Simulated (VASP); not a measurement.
# CsMg3 (Pmm2) in VASP: further runs

One crystal, CsMg3, is run at these levels: RPBE, revPBE; tasks: relaxation of cell and atoms.

All numbers are computed with VASP 6.6.1; they aren't measurements. Logs are shortened: lines on timing, memory, paths and dates and some standing lists are left out, and cuts for length are marked.

## (1) The crystal as given

It takes space group Pmm2 (No. 25, orthorhombic). The conventional cell has a = 3.753 Å, b = 4.901 Å, c = 8.435 Å, α = 90.00°, β = 90.00°, γ = 90.00°. Cs (site symmetry mm2) is surrounded by 2 Cs at 3.75 Å and 6 Mg at 4.05 to 4.09 Å. Mg (site symmetry mm2) has 6 Mg at 3.15 to 3.17 Å as nearest neighbours. Around Mg (site symmetry mm2) lie 4 Mg at 3.05 to 3.15 Å. Mg (site symmetry mm2) is surrounded by 6 Mg at 3.05 to 3.17 Å.

The cell comes from a database or a generator and needn't be the stable form of this composition.

## (2) Relaxation of cell and atoms, RPBE

Input file INCAR:

```
SYSTEM = CsMg3
PREC = Accurate
ENCUT = 600
EDIFF = 1E-7
ISMEAR = -1
SIGMA = 0.05
LREAL = .False.
LASPH = .True.
NELM = 60
ALGO = Normal
ISIF = 3
LWAVE = .False.
LCHARG = .False.
GGA = RP
IBRION = 2
NSW = 60
EDIFFG = -0.02
```

Input file KPOINTS:

```
Automatic mesh
0
Gamma
  5 5 3
  0 0 0
```

Input file POSCAR:

```
CsMg3
1.0
    3.7526040000      0.0000000000      0.0000000000
    0.0000000000      4.9007570000      0.0000000000
    0.0000000000      0.0000000000      8.4345170000
Cs Mg
1 3
Direct
    0.5000000000      0.0000000000      0.1375930000
    0.5000000000      0.5000000000      0.7490380000
    0.0000000000      0.5000000000      0.4491800000
    0.0000000000      0.0000000000      0.6641890000
```

Potentials or basis: VASP PAW PBE potentials, release 64 (Cs_sv, Mg).

On the command line:

```
$ cat potpaw_PBE.64/Cs_sv/POTCAR potpaw_PBE.64/Mg/POTCAR > POTCAR
$ mpirun -np 1 vasp_std > vasp.out
```

OUTCAR:

```text
SYSTEM = CsMg3
   PREC = Accurate
   ENCUT = 600
   EDIFF = 1E-7
   ISMEAR = -1
   LREAL = .False.
   LASPH = .True.
   NELM = 60
   ISIF = 3
   GGA = RP
   IBRION = 2
   NSW = 60
   EDIFFG = -0.02

 ion  position               nearest neighbor table
   1  0.500  0.000  0.138-
   2  0.500  0.500  0.749-   3 3.15   3 3.15   4 3.17   4 3.17   4 3.17   4 3.17
   3  0.000  0.500  0.449-   4 3.05   4 3.05   2 3.15   2 3.15
   4  0.000  0.000  0.664-   3 3.05   3 3.05   2 3.17   2 3.17   2 3.17   2 3.17

  LATTYP: Found a simple orthorhombic cell.
 ALAT       =     3.7526040000
 B/A-ratio  =     1.3059616735
 C/A-ratio  =     2.2476437695

  Lattice vectors:

 A1 = (   3.7526040000,   0.0000000000,   0.0000000000)
 A2 = (   0.0000000000,   4.9007570000,   0.0000000000)
 A3 = (   0.0000000000,   0.0000000000,   8.4345170000)

Analysis of symmetry for initial positions (statically):
=====================================================================
 Subroutine PRICEL returns:
 Original cell was already a primitive cell.

 Routine SETGRP: Setting up the symmetry group for a
 simple orthorhombic supercell.

 Subroutine GETGRP returns: Found  4 space group operations
 (whereof  4 operations were pure point group operations)
 out of a pool of  8 trial point group operations.

The static configuration has the point symmetry C_2v.

Analysis of symmetry for dynamics (positions and initial velocities):
=====================================================================
 Subroutine PRICEL returns:
 Original cell was already a primitive cell.

 Routine SETGRP: Setting up the symmetry group for a
 simple orthorhombic supercell.

 Subroutine GETGRP returns: Found  4 space group operations
 (whereof  4 operations were pure point group operations)
 out of a pool of  8 trial point group operations.

The dynamic configuration has the point symmetry C_2v.

 Subroutine INISYM returns: Found  4 space group operations
 (whereof  4 operations are pure point group operations),
 and found     1 'primitive' translations

----------------------------------------------------------------------------------------

                                     Primitive cell

  volume of cell :     155.1158

  direct lattice vectors                    reciprocal lattice vectors
[... 75 lines left out ...]
   PREC   = accura    normal or accurate (medium, high low for compatibility)
   ISTART =      0    job   : 0-new  1-cont  2-samecut
   ICHARG =      2    charge: 1-file 2-atom 10-const
   ISPIN  =      1    spin polarized calculation?
   LNONCOLLINEAR =      F non collinear calculations
   LSORBIT =      F    spin-orbit coupling
   LASPH  =      T    aspherical Exc in radial PAW
   ENCUT  =  600.0 eV  44.10 Ry    6.64 a.u.   7.49  9.79 16.85*2*pi/ulx,y,z
   NELM   =     60;   NELMIN=  2; NELMDL= -5     # of ELM steps
   EDIFF  = 0.1E-06   stopping-criterion for ELM
   LREAL  =      F    real-space projection
   EDIFFG = -.2E-01   stopping-criterion for IOM
   NSW    =     60    number of steps for IOM
   IBRION =      2    ionic relax: 0-MD 1-quasi-New 2-CG
   NFREE  =      1    steps in history (QN), initial steepest desc. (CG)
   ISIF   =      3    stress and relaxation
   ISYM   =      2    0-nonsym 1-usesym 2-fastsym
   POTIM  = 0.5000    time-step for ionic-motion
   TEBEG  =    0.0;   TEEND  =   0.0 temperature during run
   PSTRESS=    0.0 pullay stress
   NELECT =      15.0000    total number of electrons
   NUPDOWN=      -1.0000    fix difference up-down
   EMIN   =  10.00;   EMAX   =-10.00  energy-range for DOS
   EFERMI =   0.00;   METHOD = LEGACY
   ISMEAR =    -1;   SIGMA  =   0.05  broadening in eV -4-tet -1-fermi 0-gaus
   EFERMI_NEDOS =   21; number of points for ismear=-14 and -15
   IALGO  =     38    algorithm
   IMIX   =      4    mixing-type and parameters
     AMIX     =   0.40;   BMIX     =  1.00
     AMIX_MAG =   1.60;   BMIX_MAG =  1.00
  volume/ion in A,a.u.               =      38.78       261.69
  Fermi-wavevector in a.u.,A,eV,Ry     =   0.751427  1.419990  7.682419  0.564642
  Thomas-Fermi vector in A             =   1.848405
   LORBIT       =      0    0 simple, 1 ext, 2 COOP (PROOUT), +10 PAW based schemes
   GGA     = RP    functional components
   LHFCALC =     F    Hartree Fock is set to
   AEXX    =    0.0000 exact exchange contribution
   IVDW    =     0    specifies the selected vdW correction
   LEPSILON=     F    determine dielectric tensor
   LRPA    =     F    only Hartree local field effects (RPA)
 conjugate gradient relaxation of ions
 non-spin polarized calculation
  energy-cutoff  :      600.00
  volume of cell :      155.12
 maximum number of plane-waves:      5208
 NGX is ok and might be reduce to    30
   NGX = 15   NGY = 19   NGZ = 33

--------------------------------------- Ionic step        1  -------------------------------------------

 number of electron      14.9999999 magnetization

 Free energy of the ion-electron system (eV)
  ---------------------------------------------------
  ext. energy  EPLUGINS =         0.00000000
  ---------------------------------------------------
  free energy    TOTEN  =        -3.70931506 eV

  energy without entropy =       -3.68474244  energy(sigma->0) =       -3.69702875

------------------------ aborting loop because EDIFF is reached ----------------------------------------

  FORCE on cell =-STRESS in cart. coord.  units (eV):
  Direction    XX          YY          ZZ          XY          YZ          ZX
  --------------------------------------------------------------------------------------
  -------------------------------------------------------------------------------------
  Total       -0.3850333      1.4189896      0.8224204      0.0000000      0.0000000      0.0000000
  in kB       -3.9769735     14.6566151      8.4947058      0.0000000      0.0000000      0.0000000
  external PRESSURE =       6.3914491 kB  Pullay stress =       0.0000000 kB
[... 291 lines left out ...]
--------------------------------------- Ionic step        9  -------------------------------------------

 number of electron      15.0000000 magnetization

 Free energy of the ion-electron system (eV)
  ---------------------------------------------------
  ext. energy  EPLUGINS =         0.00000000
  ---------------------------------------------------
  free energy    TOTEN  =        -3.74899477 eV

  energy without entropy =       -3.72357384  energy(sigma->0) =       -3.73628431

 E-fermi :   1.4743     XC(G=0):  -7.1155

 val. band max:        1.4492349755   @ k =   0.0000   0.4000   0.0000
 cond. band min:       1.4951816447   @ k =   0.0000   0.2000   0.3333
 fundamental gap:      0.0459466693
 Fermi energy:         1.4743244615

 k-point     1 :       0.0000    0.0000    0.0000
  band No.  band energies     occupation
      1     -21.9748      2.00000
      2      -8.7690      2.00000
      3      -8.7351      2.00000
      4      -8.0510      2.00000
      5      -3.8435      2.00000
      6      -0.7362      2.00000
      7       0.4035      2.00000
      8       1.4278      1.43446
      9       2.1629      0.00000
     10       3.3777      0.00000
     11       3.4301      0.00000
[... 267 lines left out ...]
  FREE ENERGIE OF THE ION-ELECTRON SYSTEM (eV)
  ---------------------------------------------------
  free  energy   TOTEN  =        -3.7489947730 eV

  energy  without entropy=       -3.7235738388  energy(sigma->0) =       -3.73628431

 reached required accuracy - stopping structural energy minimisation
```

Wall time 1.8 min (1 thread of Intel Xeon 6975P-C (Granite Rapids), shared host); peak memory 0.31 GiB.

Results:

```yaml
Free_energy: -3.7490 eV
Relaxed_volume: 40.59 Å³/atom
Relaxed_cell: a = 3.709 Å, b = 5.119 Å, c = 8.550 Å, α = 90.00°, β = 90.00°, γ = 90.00°
Space_group_after_relaxing_to_0.05_Å: Pmm2 (No. 25)
Energy_gained_by_relaxing: 9.9 meV/atom
Ionic_steps: 9
Pressure_after_relaxing: 0.0 GPa
Largest_force_after_relaxing: 0.005 eV/Å
Band_gap_on_the_k_mesh: none (metal or under the smearing width)
```

Forces in eV/Å, atoms in the order of the input:
```
Cs   0.000  0.000  0.005
Mg   0.000  0.000  0.000
Mg   0.000  0.000 -0.001
Mg   0.000  0.000 -0.004
```

Step by step:
| step | energy change (eV) | largest force (eV/Å) | pressure (GPa) | volume (Å³) |
| --- | --- | --- | --- | --- |
| 1 | 0.0000 | 0.0855 | 0.64 | 155.12 |
| 2 | -0.0260 | 0.0572 | 0.26 | 158.60 |
| 3 | -0.0353 | 0.0991 | -0.18 | 163.27 |
| 4 | -0.0357 | 0.0889 | -0.11 | 162.49 |
| 5 | -0.0373 | 0.0715 | -0.06 | 161.88 |
| 6 | -0.0383 | 0.0380 | 0.04 | 160.81 |
| 7 | -0.0388 | 0.0260 | 0.04 | 160.99 |
| 8 | -0.0395 | 0.0108 | 0.05 | 161.56 |
| 9 | -0.0397 | 0.0051 | -0.02 | 162.34 |

Final structure:
```xyz
4
Lattice="3.7095 0.0000 0.0000 0.0000 5.1189 0.0000 0.0000 0.0000 8.5496" Properties=species:S:1:pos:R:3 pbc="T T T"
Cs    1.8547    0.0000    1.1665
Mg    1.8547    2.5594    6.3691
Mg    0.0000    2.5594    3.8701
Mg    0.0000    0.0000    5.6934
```

Caveat: the PAW data sets were made with another functional, which shifts forces and pressure a little. Spin-orbit coupling is left out, which matters for the levels of Cs.

## (3) Relaxation of cell and atoms, revPBE

Edit INCAR of step 2 so:

```diff
@@ -13,3 +13,3 @@
 LCHARG = .False.
-GGA = RP
+GGA = RE
 IBRION = 2
```

KPOINTS is that of step 2.

POSCAR is that of step 2.

Potentials or basis: VASP PAW PBE potentials, release 64 (Cs_sv, Mg).

On the command line:

```
$ cat potpaw_PBE.64/Cs_sv/POTCAR potpaw_PBE.64/Mg/POTCAR > POTCAR
$ mpirun -np 1 vasp_std > vasp.out
```

OUTCAR:

```text
SYSTEM = CsMg3
   PREC = Accurate
   ENCUT = 600
   EDIFF = 1E-7
   ISMEAR = -1
   LREAL = .False.
   LASPH = .True.
   NELM = 60
   ISIF = 3
   GGA = RE
   IBRION = 2
   NSW = 60
   EDIFFG = -0.02

 ion  position               nearest neighbor table
   1  0.500  0.000  0.138-
   2  0.500  0.500  0.749-   3 3.15   3 3.15   4 3.17   4 3.17   4 3.17   4 3.17
   3  0.000  0.500  0.449-   4 3.05   4 3.05   2 3.15   2 3.15
   4  0.000  0.000  0.664-   3 3.05   3 3.05   2 3.17   2 3.17   2 3.17   2 3.17

  LATTYP: Found a simple orthorhombic cell.
 ALAT       =     3.7526040000
 B/A-ratio  =     1.3059616735
 C/A-ratio  =     2.2476437695

  Lattice vectors:

 A1 = (   3.7526040000,   0.0000000000,   0.0000000000)
 A2 = (   0.0000000000,   4.9007570000,   0.0000000000)
 A3 = (   0.0000000000,   0.0000000000,   8.4345170000)

Analysis of symmetry for initial positions (statically):
=====================================================================
 Subroutine PRICEL returns:
 Original cell was already a primitive cell.

 Routine SETGRP: Setting up the symmetry group for a
 simple orthorhombic supercell.

 Subroutine GETGRP returns: Found  4 space group operations
 (whereof  4 operations were pure point group operations)
 out of a pool of  8 trial point group operations.

The static configuration has the point symmetry C_2v.

Analysis of symmetry for dynamics (positions and initial velocities):
=====================================================================
 Subroutine PRICEL returns:
 Original cell was already a primitive cell.

 Routine SETGRP: Setting up the symmetry group for a
 simple orthorhombic supercell.

 Subroutine GETGRP returns: Found  4 space group operations
 (whereof  4 operations were pure point group operations)
 out of a pool of  8 trial point group operations.

[... 106 lines left out ...]
   TEBEG  =    0.0;   TEEND  =   0.0 temperature during run
   PSTRESS=    0.0 pullay stress
   NELECT =      15.0000    total number of electrons
   NUPDOWN=      -1.0000    fix difference up-down
   EMIN   =  10.00;   EMAX   =-10.00  energy-range for DOS
   EFERMI =   0.00;   METHOD = LEGACY
   ISMEAR =    -1;   SIGMA  =   0.05  broadening in eV -4-tet -1-fermi 0-gaus
   EFERMI_NEDOS =   21; number of points for ismear=-14 and -15
   IALGO  =     38    algorithm
   IMIX   =      4    mixing-type and parameters
     AMIX     =   0.40;   BMIX     =  1.00
     AMIX_MAG =   1.60;   BMIX_MAG =  1.00
  volume/ion in A,a.u.               =      38.78       261.69
  Fermi-wavevector in a.u.,A,eV,Ry     =   0.751427  1.419990  7.682419  0.564642
  Thomas-Fermi vector in A             =   1.848405
   LORBIT       =      0    0 simple, 1 ext, 2 COOP (PROOUT), +10 PAW based schemes
   GGA     = RE    functional components
   LHFCALC =     F    Hartree Fock is set to
   AEXX    =    0.0000 exact exchange contribution
   IVDW    =     0    specifies the selected vdW correction
   LEPSILON=     F    determine dielectric tensor
   LRPA    =     F    only Hartree local field effects (RPA)
 conjugate gradient relaxation of ions
 non-spin polarized calculation
  energy-cutoff  :      600.00
  volume of cell :      155.12
 maximum number of plane-waves:      5208
 NGX is ok and might be reduce to    30
   NGX = 15   NGY = 19   NGZ = 33

--------------------------------------- Ionic step        1  -------------------------------------------

 number of electron      14.9999999 magnetization

 Free energy of the ion-electron system (eV)
  ---------------------------------------------------
  ext. energy  EPLUGINS =         0.00000000
  ---------------------------------------------------
  free energy    TOTEN  =        -3.80449066 eV

  energy without entropy =       -3.77988916  energy(sigma->0) =       -3.79218991

------------------------ aborting loop because EDIFF is reached ----------------------------------------

  FORCE on cell =-STRESS in cart. coord.  units (eV):
  Direction    XX          YY          ZZ          XY          YZ          ZX
  --------------------------------------------------------------------------------------
  -------------------------------------------------------------------------------------
  Total       -0.5289375      1.2663062      0.6653143      0.0000000      0.0000000      0.0000000
  in kB       -5.4633475     13.0795620      6.8719714      0.0000000      0.0000000      0.0000000
  external PRESSURE =       4.8293953 kB  Pullay stress =       0.0000000 kB
[... 253 lines left out ...]
--------------------------------------- Ionic step        8  -------------------------------------------

 number of electron      15.0000001 magnetization

 Free energy of the ion-electron system (eV)
  ---------------------------------------------------
  ext. energy  EPLUGINS =         0.00000000
  ---------------------------------------------------
  free energy    TOTEN  =        -3.83849522 eV

  energy without entropy =       -3.81307143  energy(sigma->0) =       -3.82578332

 E-fermi :   1.5212     XC(G=0):  -7.2018

 val. band max:        1.5033167671   @ k =   0.4000   0.2000   0.0000
 cond. band min:       1.5286825664   @ k =   0.0000   0.2000   0.3333
 fundamental gap:      0.0253657993
 Fermi energy:         1.5212372014

 k-point     1 :       0.0000    0.0000    0.0000
  band No.  band energies     occupation
      1     -21.9086      2.00000
      2      -8.7059      2.00000
      3      -8.6629      2.00000
      4      -7.9269      2.00000
      5      -3.8455      2.00000
      6      -0.7089      2.00000
      7       0.4193      2.00000
      8       1.4836      1.35942
      9       2.2265      0.00000
     10       3.4167      0.00000
     11       3.4645      0.00000
[... 267 lines left out ...]
  FREE ENERGIE OF THE ION-ELECTRON SYSTEM (eV)
  ---------------------------------------------------
  free  energy   TOTEN  =        -3.8384952152 eV

  energy  without entropy=       -3.8130714257  energy(sigma->0) =       -3.82578332

 reached required accuracy - stopping structural energy minimisation
```

Wall time 92 s (1 thread of Intel Xeon 6975P-C (Granite Rapids), shared host); peak memory 0.3 GiB.

What came out:

```yaml
Free_energy: -3.8385 eV
Relaxed_volume: 39.83 Å³/atom
Relaxed_cell: a = 3.681 Å, b = 5.086 Å, c = 8.510 Å, α = 90.00°, β = 90.00°, γ = 90.00°
Space_group_after_relaxing_to_0.05_Å: Pmm2 (No. 25)
Energy_gained_by_relaxing: 8.5 meV/atom
Ionic_steps: 8
Pressure_after_relaxing: 0.0 GPa
Band_gap_on_the_k_mesh: none (metal or under the smearing width)
```

Stress tensor (GPa, compression positive):
```
 0.06  0.00  0.00
 0.00  0.08  0.00
 0.00  0.00 -0.02
```

The path:
```tsv
step	energy change (eV)	largest force (eV/Å)	pressure (GPa)	volume (Å³)
1	0.0000	0.0856	0.48	155.12
2	-0.0218	0.0508	0.19	157.74
3	-0.0306	0.0836	-0.19	161.45
4	-0.0309	0.0751	-0.14	160.88
5	-0.0323	0.0577	-0.07	160.08
6	-0.0330	0.0319	0.03	158.99
7	-0.0334	0.0235	0.03	159.09
8	-0.0340	0.0015	0.04	159.34
```

Final structure:
```
Cs Mg
1.0
     3.68101    0.00000    0.00000
     0.00000    5.08636    0.00000
     0.00000    0.00000    8.51037
Cs Mg
1 3
Direct
  0.50000 0.00000 0.13657
  0.50000 0.50000 0.74619
  0.00000 0.50000 0.45139
  0.00000 0.00000 0.66585
```

Levels at points of the mesh, in eV from the Fermi level:
```
           k point  band 4  band 5  band 6  band 7  band 8  band 9  band 10  band 11
(0.00, 0.00, 0.00)   -9.45   -5.37   -2.23   -1.10   -0.04    0.71     1.90     1.94
```

Caveat: the PAW data sets were made with another functional, which shifts forces and pressure a little.

## (4) The reference run

An earlier run on the cell as given: functional PBE; potentials or basis VASP PAW PBE potentials, release 64 (Cs_sv, Mg); cutoff 520 eV; k mesh 7 × 6 × 3; occupations fermi-dirac, width 0.05 eV; no spin polarisation.

- Pressure: 0.0 GPa
- Largest force: 0.075 eV/Å
- Band gap on the k mesh: none (metal or under the smearing width)

## (5) The runs side by side

```tsv
task	level	cell	k mesh	cutoff (eV)	gap on the mesh (eV)	pressure (GPa)	relaxed volume (Å³/atom)	largest force (eV/Å)
relaxation of cell and atoms	RPBE	relaxed	5 × 5 × 3	600	none	0.0	40.59	0.01
relaxation of cell and atoms	revPBE	relaxed	5 × 5 × 3	600	none	0.0	39.83	-
single point	PBE	as given	7 × 6 × 3	520	none	0.0	-	0.08
```

Alike in all rows: potentials or basis VASP PAW PBE potentials, release 64 (Cs_sv, Mg); no spin polarisation; smearing fermi-dirac 0.05 eV.

Caveats: the PAW data sets were made with another functional, which shifts forces and pressure a little (some runs).

Absolute energies hang on the potentials; compare differences alone.
